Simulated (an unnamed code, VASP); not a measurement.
# Sr3Cr2O8: VASP beside the unnamed code

Aim: how closely do two programs agree when they are given the same cell, functional and k mesh? The cell is taken from a series of VASP runs on this material, whose earlier steps may have relaxed, scaled or displaced it; both programs get it as it stands.

Program: the unnamed code. Level of theory: plane waves, with VASP 6.6.1 beside it; single point at PBE, DFT+U. Results are calculated unless marked as measured.

In doubt: warnings of the run leave room for a lower electronic state, so energies may not be the lowest and differences between runs may mislead.

## Step 1: Starting point

The structure is trigonal, space group R-3m (No. 166). Conventional cell: a = 5.562 Å, b = 5.562 Å, c = 20.221 Å, α = 90.00°, β = 90.00°, γ = 120.00°. Nearest to Sr lie 6 O at 2.61 Å. Sr has 10 O at 2.43 to 2.84 Å nearest. Cr has 4 O at 1.66 to 1.75 Å nearest. O has 1 Cr at 1.66 Å and 1 Sr at 2.43 Å nearest. Nearest to O lie 1 Cr at 1.75 Å and 4 Sr at 2.57 to 2.84 Å. Farther neighbours and most contacts between anions are not listed.

## Step 2: unnamed code: single point, PBE, DFT+U

The unnamed code runs on its default PAW (the set named soft_2) files.

A single point gives forces, pressure and levels at one fixed geometry, so differences don't come from the geometry; what else differs is listed under the comparison.

The input, input.yaml:

```yaml
crystal:
  lattice:
    - [2.781, 1.6056110986, 6.74033]
    - [-2.781, 1.6056110986, 6.74033]
    - [0.0, -3.2112221972, 6.74033]
  atoms:
    - { symbol: Sr, position: [0.0, 0.0, 0.0] }
    - { symbol: Sr, position: [0.203, 0.203, 0.203] }
    - { symbol: Sr, position: [0.797, 0.797, 0.797] }
    - { symbol: Cr, position: [0.405, 0.405, 0.405], spin: 3.0 }
    - { symbol: Cr, position: [0.595, 0.595, 0.595], spin: -3.0 }
    - { symbol: O, position: [0.323, 0.323, 0.323] }
    - { symbol: O, position: [0.677, 0.677, 0.677] }
    - { symbol: O, position: [0.733, 0.225, 0.733] }
    - { symbol: O, position: [0.733, 0.733, 0.225] }
    - { symbol: O, position: [0.225, 0.733, 0.733] }
    - { symbol: O, position: [0.267, 0.775, 0.267] }
    - { symbol: O, position: [0.775, 0.267, 0.267] }
    - { symbol: O, position: [0.267, 0.267, 0.775] }
hamiltonian:
  xc: pbe
  pseudopotentials: { kind: paw }
  hubbard: { sites: [{ species: Cr, l: d, u_eff: 3.5 }] }
magnetization:
  spin_polarized: true
kpoints:
  mp_grid: { grid: [6, 6, 6] }
scf:
  occupations: { method: fermi_dirac, width: 0.1 }
  n_extra_bands: 12
output:
  forces: true
  stress: true
  eigenvalues: true
  write_density: true
  write_potential: true
  elf: true
  volumetric_format: npy
```

Started as:

```bash
$ dft run input.yaml --threads 4 --pin off --max-ram 9216MiB --backend cpu --events-out ev --progress --plain --runs-dir out
```

Numbers of over 12 decimals in the logs are rounded to 6 here.

What it wrote:

```text
Sr: projections on atomic orbitals take those of the free atom [Ar 3d10] 4s2 4p6 5s2, of charge +0.00 (hamiltonian.pseudopotentials.projection_atoms); the dataset's partial waves leave at most 2.8e-6 of an orbital's norm unspanned inside its sphere
Cr: projections on atomic orbitals take those of the free atom [Ne] 3s2 3p6 3d5 4s1, of charge +0.00 (hamiltonian.pseudopotentials.projection_atoms); the dataset's partial waves leave at most 7.0e-7 of an orbital's norm unspanned inside its sphere
O: projections on atomic orbitals take those of the free atom [He] 2s2 2p4, of charge +0.00 (hamiltonian.pseudopotentials.projection_atoms); the dataset's partial waves leave at most 1.9e-8 of an orbital's norm unspanned inside its sphere
scf.n_extra_bands = 12 over 53 filled bands (N_el = 106.0): the run solves 65 bands
Engine: dft, aarch64-unknown-linux-gnu
Pseudopotentials: kind: paw
Pseudopotential: Sr, paw, valence charge 10, recommended cutoff 420 eV (normal), Sr.paw
Pseudopotential: Cr, paw, valence charge 14, recommended cutoff 420 eV (normal), Cr.paw
Pseudopotential: O, paw, valence charge 6, recommended cutoff 420 eV (normal), O.paw
Functional definition: PBE
  parameter kappa = 0.804
  parameter beta = 0.066725
  exchange = pbe_x(kappa = kappa, mu = beta*pi^2/3)
  correlation = pbe_c(beta = beta)
Crystal: 13 atoms, lattice volume = 180.582 Å³
Basis set: ecut = 420 eV, 3533 PW (Γ), exchange–correlation on 100×100×100 points (8 copies of the dense FFT grid, shifted against one another)
Bands: 65, of which v1, the nominal top of the filled ones, is band 53 counted from 1 (52 counted from 0)
Symmetry: 6 space group operations
Space group: R3m (ITA 160), of the structure as read, at distance tolerance 5.7e-5 Å
Magnetic group: BNS 166.99 (UNI 1329), of the structure as read, at distance tolerance 5.7e-5 Å
k-points: 32 of 216 (time reversal used)
Non-local potential: Sr, projectors of the file, l = 0: 3, l = 1: 2, l = 2: 2
Non-local potential: Cr, projectors of the file, l = 0: 3, l = 1: 2, l = 2: 3, l = 3: 1
Non-local potential: O, projectors of the file, l = 0: 2, l = 1: 2, l = 2: 1
PAW form: soft (Blöchl's): semilocal exchange-correlation on the pseudo side does not see the compensation charge
PAW one-centre angular grid: Sr, 110 points (default); XC on 64 Gauss nodes
PAW one-centre angular grid: Cr, 590 points (default); XC on 64 Gauss nodes
PAW one-centre angular grid: O, 110 points (default); XC on 64 Gauss nodes
Initial density: superposition of atomic densities (chi_scale 0.1, normalization cell, long waves kept (reshape's long-wave potential 0.01 eV rms))
Starting moments: Σ|m| = 6 μB on 2 of 13 sites
Starting magnetic order: antiferromagnet; an inversion exchanges its spin sublattices: spin-degenerate at every k-point
Initial wavefunctions: pseudopotential atomic-orbital guess
Functional: x = pbe(κ = 0.804, μ = 0.219515), c = pbe(β = 0.066725)
SCF iter   1: F=—  HF=-21934.282149 eV  |F-HF|=—  |Δ(HF+E_count)|=         —  Δρ=7.35e-2 (↑7.35e-2 ↓7.35e-2)  dr2=2.50e1  dr2_m=5.27e0  M=0.000 μB ∫|m|=4.425 μB  β_m=0.30  ethr=3.10e-3  ⟨swp⟩=8.9  Hψ=20185  notcnv=0  defer=53
preconditioner: auto → Kerker (q_TF=auto, 2.496 Å⁻¹)  [metal: Δε(μ)=0.009 eV  Ē_g=13.155 eV  σ=0.100 eV  W_gap=0.02  n_scr=46 (ndim 8)  ℏωp=25.3 eV  f_vac=0.000  D(μ)=6.58/eV (n_scr^D=52)]
spin=Collinear: Kerker preconditioning applied to the charge; magnetization (m = ρ↑ − ρ↓) channel mixes plain (no charge-response kernel on spin).
SCF iter   2: F=—  HF=-21932.777271 eV  |F-HF|=—  |Δ(HF+E_count)|=    1.50e0  Δρ=4.06e-2 (↑4.06e-2 ↓4.06e-2)  dr2=6.09e0  dr2_m=1.90e0  M=0.000 μB ∫|m|=4.846 μB  β_m=0.30  ethr=3.10e-3  ⟨swp⟩=5.1  Hψ=9987  notcnv=0  defer=110
SCF iter   3: F=—  HF=-21932.471420 eV  |F-HF|=—  |Δ(HF+E_count)|=   3.06e-1  Δρ=2.85e-2 (↑2.85e-2 ↓2.84e-2)  dr2=2.66e0  dr2_m=1.02e0  M=-0.001 μB ∫|m|=4.686 μB  β_m=0.30  ethr=3.10e-3  ⟨swp⟩=4.2  Hψ=6044  notcnv=0  defer=174
SCF iter   4: F=—  HF=-21932.064015 eV  |F-HF|=—  |Δ(HF+E_count)|=   4.07e-1  Δρ=1.98e-2 (↑1.97e-2 ↓1.98e-2)  dr2=4.71e-1  dr2_m=5.69e-1  M=0.006 μB ∫|m|=4.524 μB  β_m=0.30  ethr=2.51e-3  ⟨swp⟩=4.5  Hψ=7826  notcnv=0  defer=176
SCF iter   5: F=—  HF=-21932.156266 eV  |F-HF|=—  |Δ(HF+E_count)|=   9.23e-2  Δρ=1.63e-2 (↑1.63e-2 ↓1.54e-2)  dr2=1.44e-1  dr2_m=3.80e-1  M=-0.032 μB ∫|m|=4.308 μB  β_m=0.30  ethr=4.45e-4  ⟨swp⟩=3.5  Hψ=7458  notcnv=0  defer=172
SCF iter   6: F=—  HF=-21932.263165 eV  |F-HF|=—  |Δ(HF+E_count)|=   1.07e-1  Δρ=1.46e-2 (↑1.04e-2 ↓1.46e-2)  dr2=1.17e-1  dr2_m=2.47e-1  M=0.145 μB ∫|m|=4.151 μB  β_m=0.30  ethr=1.36e-4  ⟨swp⟩=3.1  Hψ=7588  notcnv=0  defer=170
SCF iter   7: F=—  HF=-21932.326731 eV  |F-HF|=—  |Δ(HF+E_count)|=   6.36e-2  Δρ=1.10e-2 (↑1.10e-2 ↓9.30e-3)  dr2=3.46e-2  dr2_m=1.65e-1  M=-0.032 μB ∫|m|=3.998 μB  β_m=0.30  ethr=1.11e-4  ⟨swp⟩=2.6  Hψ=4592  notcnv=0  defer=150
SCF iter   8: F=—  HF=-21932.370211 eV  |F-HF|=—  |Δ(HF+E_count)|=   4.35e-2  Δρ=8.79e-3 (↑8.79e-3 ↓7.99e-3)  dr2=1.57e-2  dr2_m=1.14e-1  M=-0.022 μB ∫|m|=3.865 μB  β_m=0.30  ethr=3.26e-5  ⟨swp⟩=2.3  Hψ=6171  notcnv=0  defer=148
[...]
Mixer restart at iter 64: flushing history
SCF iter  65: F=—  HF=-21934.850926 eV  |F-HF|=—  |Δ(HF+E_count)|=         —  Δρ=2.47e-2 (↑2.47e-2 ↓2.44e-2)  dr2=5.28e-1  dr2_m=5.51e-1  M=0.000 μB ∫|m|=2.590 μB  β_m=0.84  ethr=4.18e-9  ⟨swp⟩=6.0  Hψ=71866  notcnv=0  defer=52
Mixer restart at iter 65: flushing history
SCF iter  66: F=—  HF=-21932.619450 eV  |F-HF|=—  |Δ(HF+E_count)|=    2.23e0  Δρ=4.80e-3 (↑4.80e-3 ↓4.76e-3)  dr2=2.85e-2  dr2_m=2.17e-2  M=0.000 μB ∫|m|=2.638 μB  β_m=0.91  ethr=4.18e-9  ⟨swp⟩=6.0  Hψ=70732  notcnv=0  defer=79
SCF iter  67: F=—  HF=-21934.912915 eV  |F-HF|=—  |Δ(HF+E_count)|=         —  Δρ=2.79e-2 (↑2.79e-2 ↓2.67e-2)  dr2=6.48e-1  dr2_m=6.98e-1  M=0.008 μB ∫|m|=2.643 μB  β_m=0.91  ethr=4.18e-9  ⟨swp⟩=5.3  Hψ=52650  notcnv=0  defer=86
Mixer restart at iter 67: flushing history
SCF iter  68: F=—  HF=-21933.310816 eV  |F-HF|=—  |Δ(HF+E_count)|=         —  Δρ=1.88e-2 (↑1.37e-2 ↓1.88e-2)  dr2=2.39e-1  dr2_m=2.42e-1  M=0.002 μB ∫|m|=2.690 μB  β_m=0.91  ethr=4.18e-9  ⟨swp⟩=6.2  Hψ=71236  notcnv=0  defer=133
Mixer restart at iter 68: flushing history
SCF iter  69: F=—  HF=-21932.613016 eV  |F-HF|=—  |Δ(HF+E_count)|=   6.98e-1  Δρ=3.94e-3 (↑3.94e-3 ↓3.57e-3)  dr2=1.66e-2  dr2_m=1.19e-2  M=0.000 μB ∫|m|=2.676 μB  β_m=0.86  ethr=4.18e-9  ⟨swp⟩=6.0  Hψ=68654  notcnv=0  defer=88
SCF iter  70: F=—  HF=-21932.586652 eV  |F-HF|=—  |Δ(HF+E_count)|=   2.64e-2  Δρ=1.51e-3 (↑1.51e-3 ↓1.05e-3)  dr2=2.58e-3  dr2_m=1.70e-3  M=0.000 μB ∫|m|=2.653 μB  β_m=0.93  ethr=4.18e-9  ⟨swp⟩=4.9  Hψ=45413  notcnv=0  defer=87
an SCF from antiferromagnetic starting moments (0.00, 0.00, 0.00, 5.00, -5.00, 0.00, 0.00, 0.00, 0.00, 0.00, 0.00, 0.00, 0.00 Bohr magnetons, atom by atom) was given up at its iteration 70, 1.70 meV above the state that the run had reached, since by an estimate from its pace it could not come under that state, or it stood over it at the last iteration that such an SCF is given: that state stands. To set out from that order, type those moments (crystal.atoms[].spin; where shells were raised to Hund's moment, beside crystal.symmetry.detect: false) under scf.lower_state_search: light
WARN: an SCF from ferromagnetic starting moments (0.00, 0.00, 0.00, -3.00, -3.00, 0.00, 0.00, 0.00, 0.00, 0.00, 0.00, 0.00, 0.00 Bohr magnetons, atom by atom) was not made, by what the run has read of turns of its moments that order reads lower: the deck asks for what bars it, or types moments that do (magnetization.spin_polarized, in the input reference, names some of the keys), or the run goes by scf.lower_state_search: light, the default, which as a rule tries one only behind a close that has lost an order of both signs, or on which an open d or half-filled 4f shell of a PAW file has lost a moment that was set nearer to Hund's than to what is left; [rest of the remark cut]
SCF converged after 2 iterations
Stability not told: the SCF's own minimisation came to no verdict on its close; the lowest value that the minimisation read is 3.0e-2 (residual 2.9e-3): no lower mode is shown, and none is ruled out
Magnetization: -0.0000 μB (53.0000 up, 53.0000 down)
Absolute magnetization: 2.6241 μB (∫|ρ↑−ρ↓|, with the PAW one-centre terms)
Spin contamination: 1.0213 ħ² per cell (⟨S²⟩ above its minimum at these occupations)
Per-site moments (μB) at R_I (Å): [(3.649981515331527e-8, 1.078358), (-0.000244456, 1.000939005), (0.000244421, 1.000939005), (0.797298, 0.683975), (-0.797320, 0.683975), (-0.020195, 0.683975), (0.020200, 0.683975), (0.022916, 0.721884), (0.019646, 0.721884), (0.00215795, 0.721884), (-0.00214715, 0.721884), (-0.022880, 0.721884), (-0.019676, 0.721884)]
Free energy (F): -21932.588350 eV
Harris-Foulkes:  -21932.588350 eV  (|F-HF|=4.66e-9)
Internal energy: -21932.558355 eV  (E = F + TS)
E sigma→0 (E₀):  -21932.573352 eV
Entropy (-TS):   -0.029995 eV (-2.307 meV/atom)
Fermi energy:    8.941629 eV
--- Per-component energies (eV) ---
  E_band       = -854.154905
  E_kinetic    = 2814.316758
  E_local      = -8707.151230  (includes V_loc(G=0)·N_el)
  E_nonlocal   = 1143.405854
  E_hartree    = 3184.189853
  E_xc         = -1391.095192
  E_vxc        = -1597.151215  (∫ρ·V_xc dr)
  E_hubbard    = 7.422641  (on-site DFT+U / exact-exchange correction)
  E_vhub       = -0.507264  (the Hubbard potential's part of the band-sum identity)
  E_paw        = -11731.645871  (= ΣΔE_a)
  E_vpaw       = -875.467438  (= ΣTr[D̂ρ^β])
  E_aug_tail   = 0.019904  (compensation charges beyond the density's cutoff)
  E_ewald      = -7252.021072
  E_smearing   = -0.029995  (= −TS)
  E_closure    = -0.000000  (closes the sum)
  Σ components = -21932.588350   (vs F -21932.588350, Δ=0.00e0)
--- Forces (eV/Å), atoms counted from 1 ---
  atom   1  Sr     0.01753289    -0.00004884     0.00001454
  atom   2  Sr     0.01072650    -0.00107993    -0.06975312
  atom   3  Sr     0.01063094     0.00105982     0.06972180
  atom   4  Cr     0.47610193    -0.19864251     2.14262341
  atom   5  Cr     0.47652694     0.19738740    -2.14263919
  atom   6  O     -0.24686167     0.09777521    -0.68779204
  atom   7  O     -0.24710604    -0.09712194     0.68782782
  atom   8  O     -1.01550136     0.62704538     0.52554887
  atom   9  O      0.03660573    -1.15001223     0.60174399
  atom  10  O      0.73001762     0.41937353     0.72372122
  atom  11  O      0.72987528    -0.41942514    -0.72381012
  atom  12  O     -1.01508193    -0.62689321    -0.52583049
  atom  13  O      0.03651743     1.15056055    -0.60138423
  max |Σ_I F_I| component: 2.19e-5 eV/Å
--- Stress (GPa, compression-positive) ---
       -0.406014       0.000648      -0.000193
        0.000632      -1.204650      -0.126224
       -0.000197      -0.126218       3.510548
  P = ⅓ Tr σ = 0.6333 GPa (6.333 kbar)
--- Band table (eV; the first three rows and the last of 224) ---
  k-point 0 ↑: bands = [... 49 lower, 6.5260, 6.8394, 7.1145, 8.4113, 9.3072, 10.1959, 11.1258, 11.1925, ... 8 higher]
  k-point 1 ↑: bands = [... 49 lower, 6.6277, 6.6769, 6.9670, 8.4256, 9.3591, 10.2390, 11.0477, 11.1408, ... 8 higher]
  k-point 2 ↑: bands = [... 49 lower, 6.5388, 6.6401, 6.7206, 8.4287, 9.4588, 10.3116, 10.7827, 11.1216, ... 8 higher]
  k-point 111 ↓: bands = [... 49 lower, 6.8481, 6.8940, 7.1045, 8.3980, 9.2910, 10.1874, 10.8935, 11.2002, ... 8 higher]
Occupation matrices written to <dir>
```

Wall time 61 min (4 threads of Arm Neoverse N1, shared host); peak memory 6.6 GiB; 4 h of CPU time.

In the SCF lines HF is the Harris–Foulkes energy and dr2 the Hartree energy of the density residual, in eV; the loop may stop once dr2 is under the threshold and the program's other checks hold. Hψ counts applications of the Hamiltonian.

The run ends at a pressure of 0.63 GPa, with forces up to 2.2 eV/Å.

[end of part 1 of 2]

[Lines on the potential files, build, host, timing and source positions are cut from VASP's logs without a mark.]

[Logs are printed without paths, hosts, clocks, repeated set-up lines and the standing remarks that a program may print on its own settings, such as how far it seeks lower states.]

[Hosts, paths, dates, database ids (printed as entryN), source tags and the programs' standing remarks are cut or masked in the printed files.]
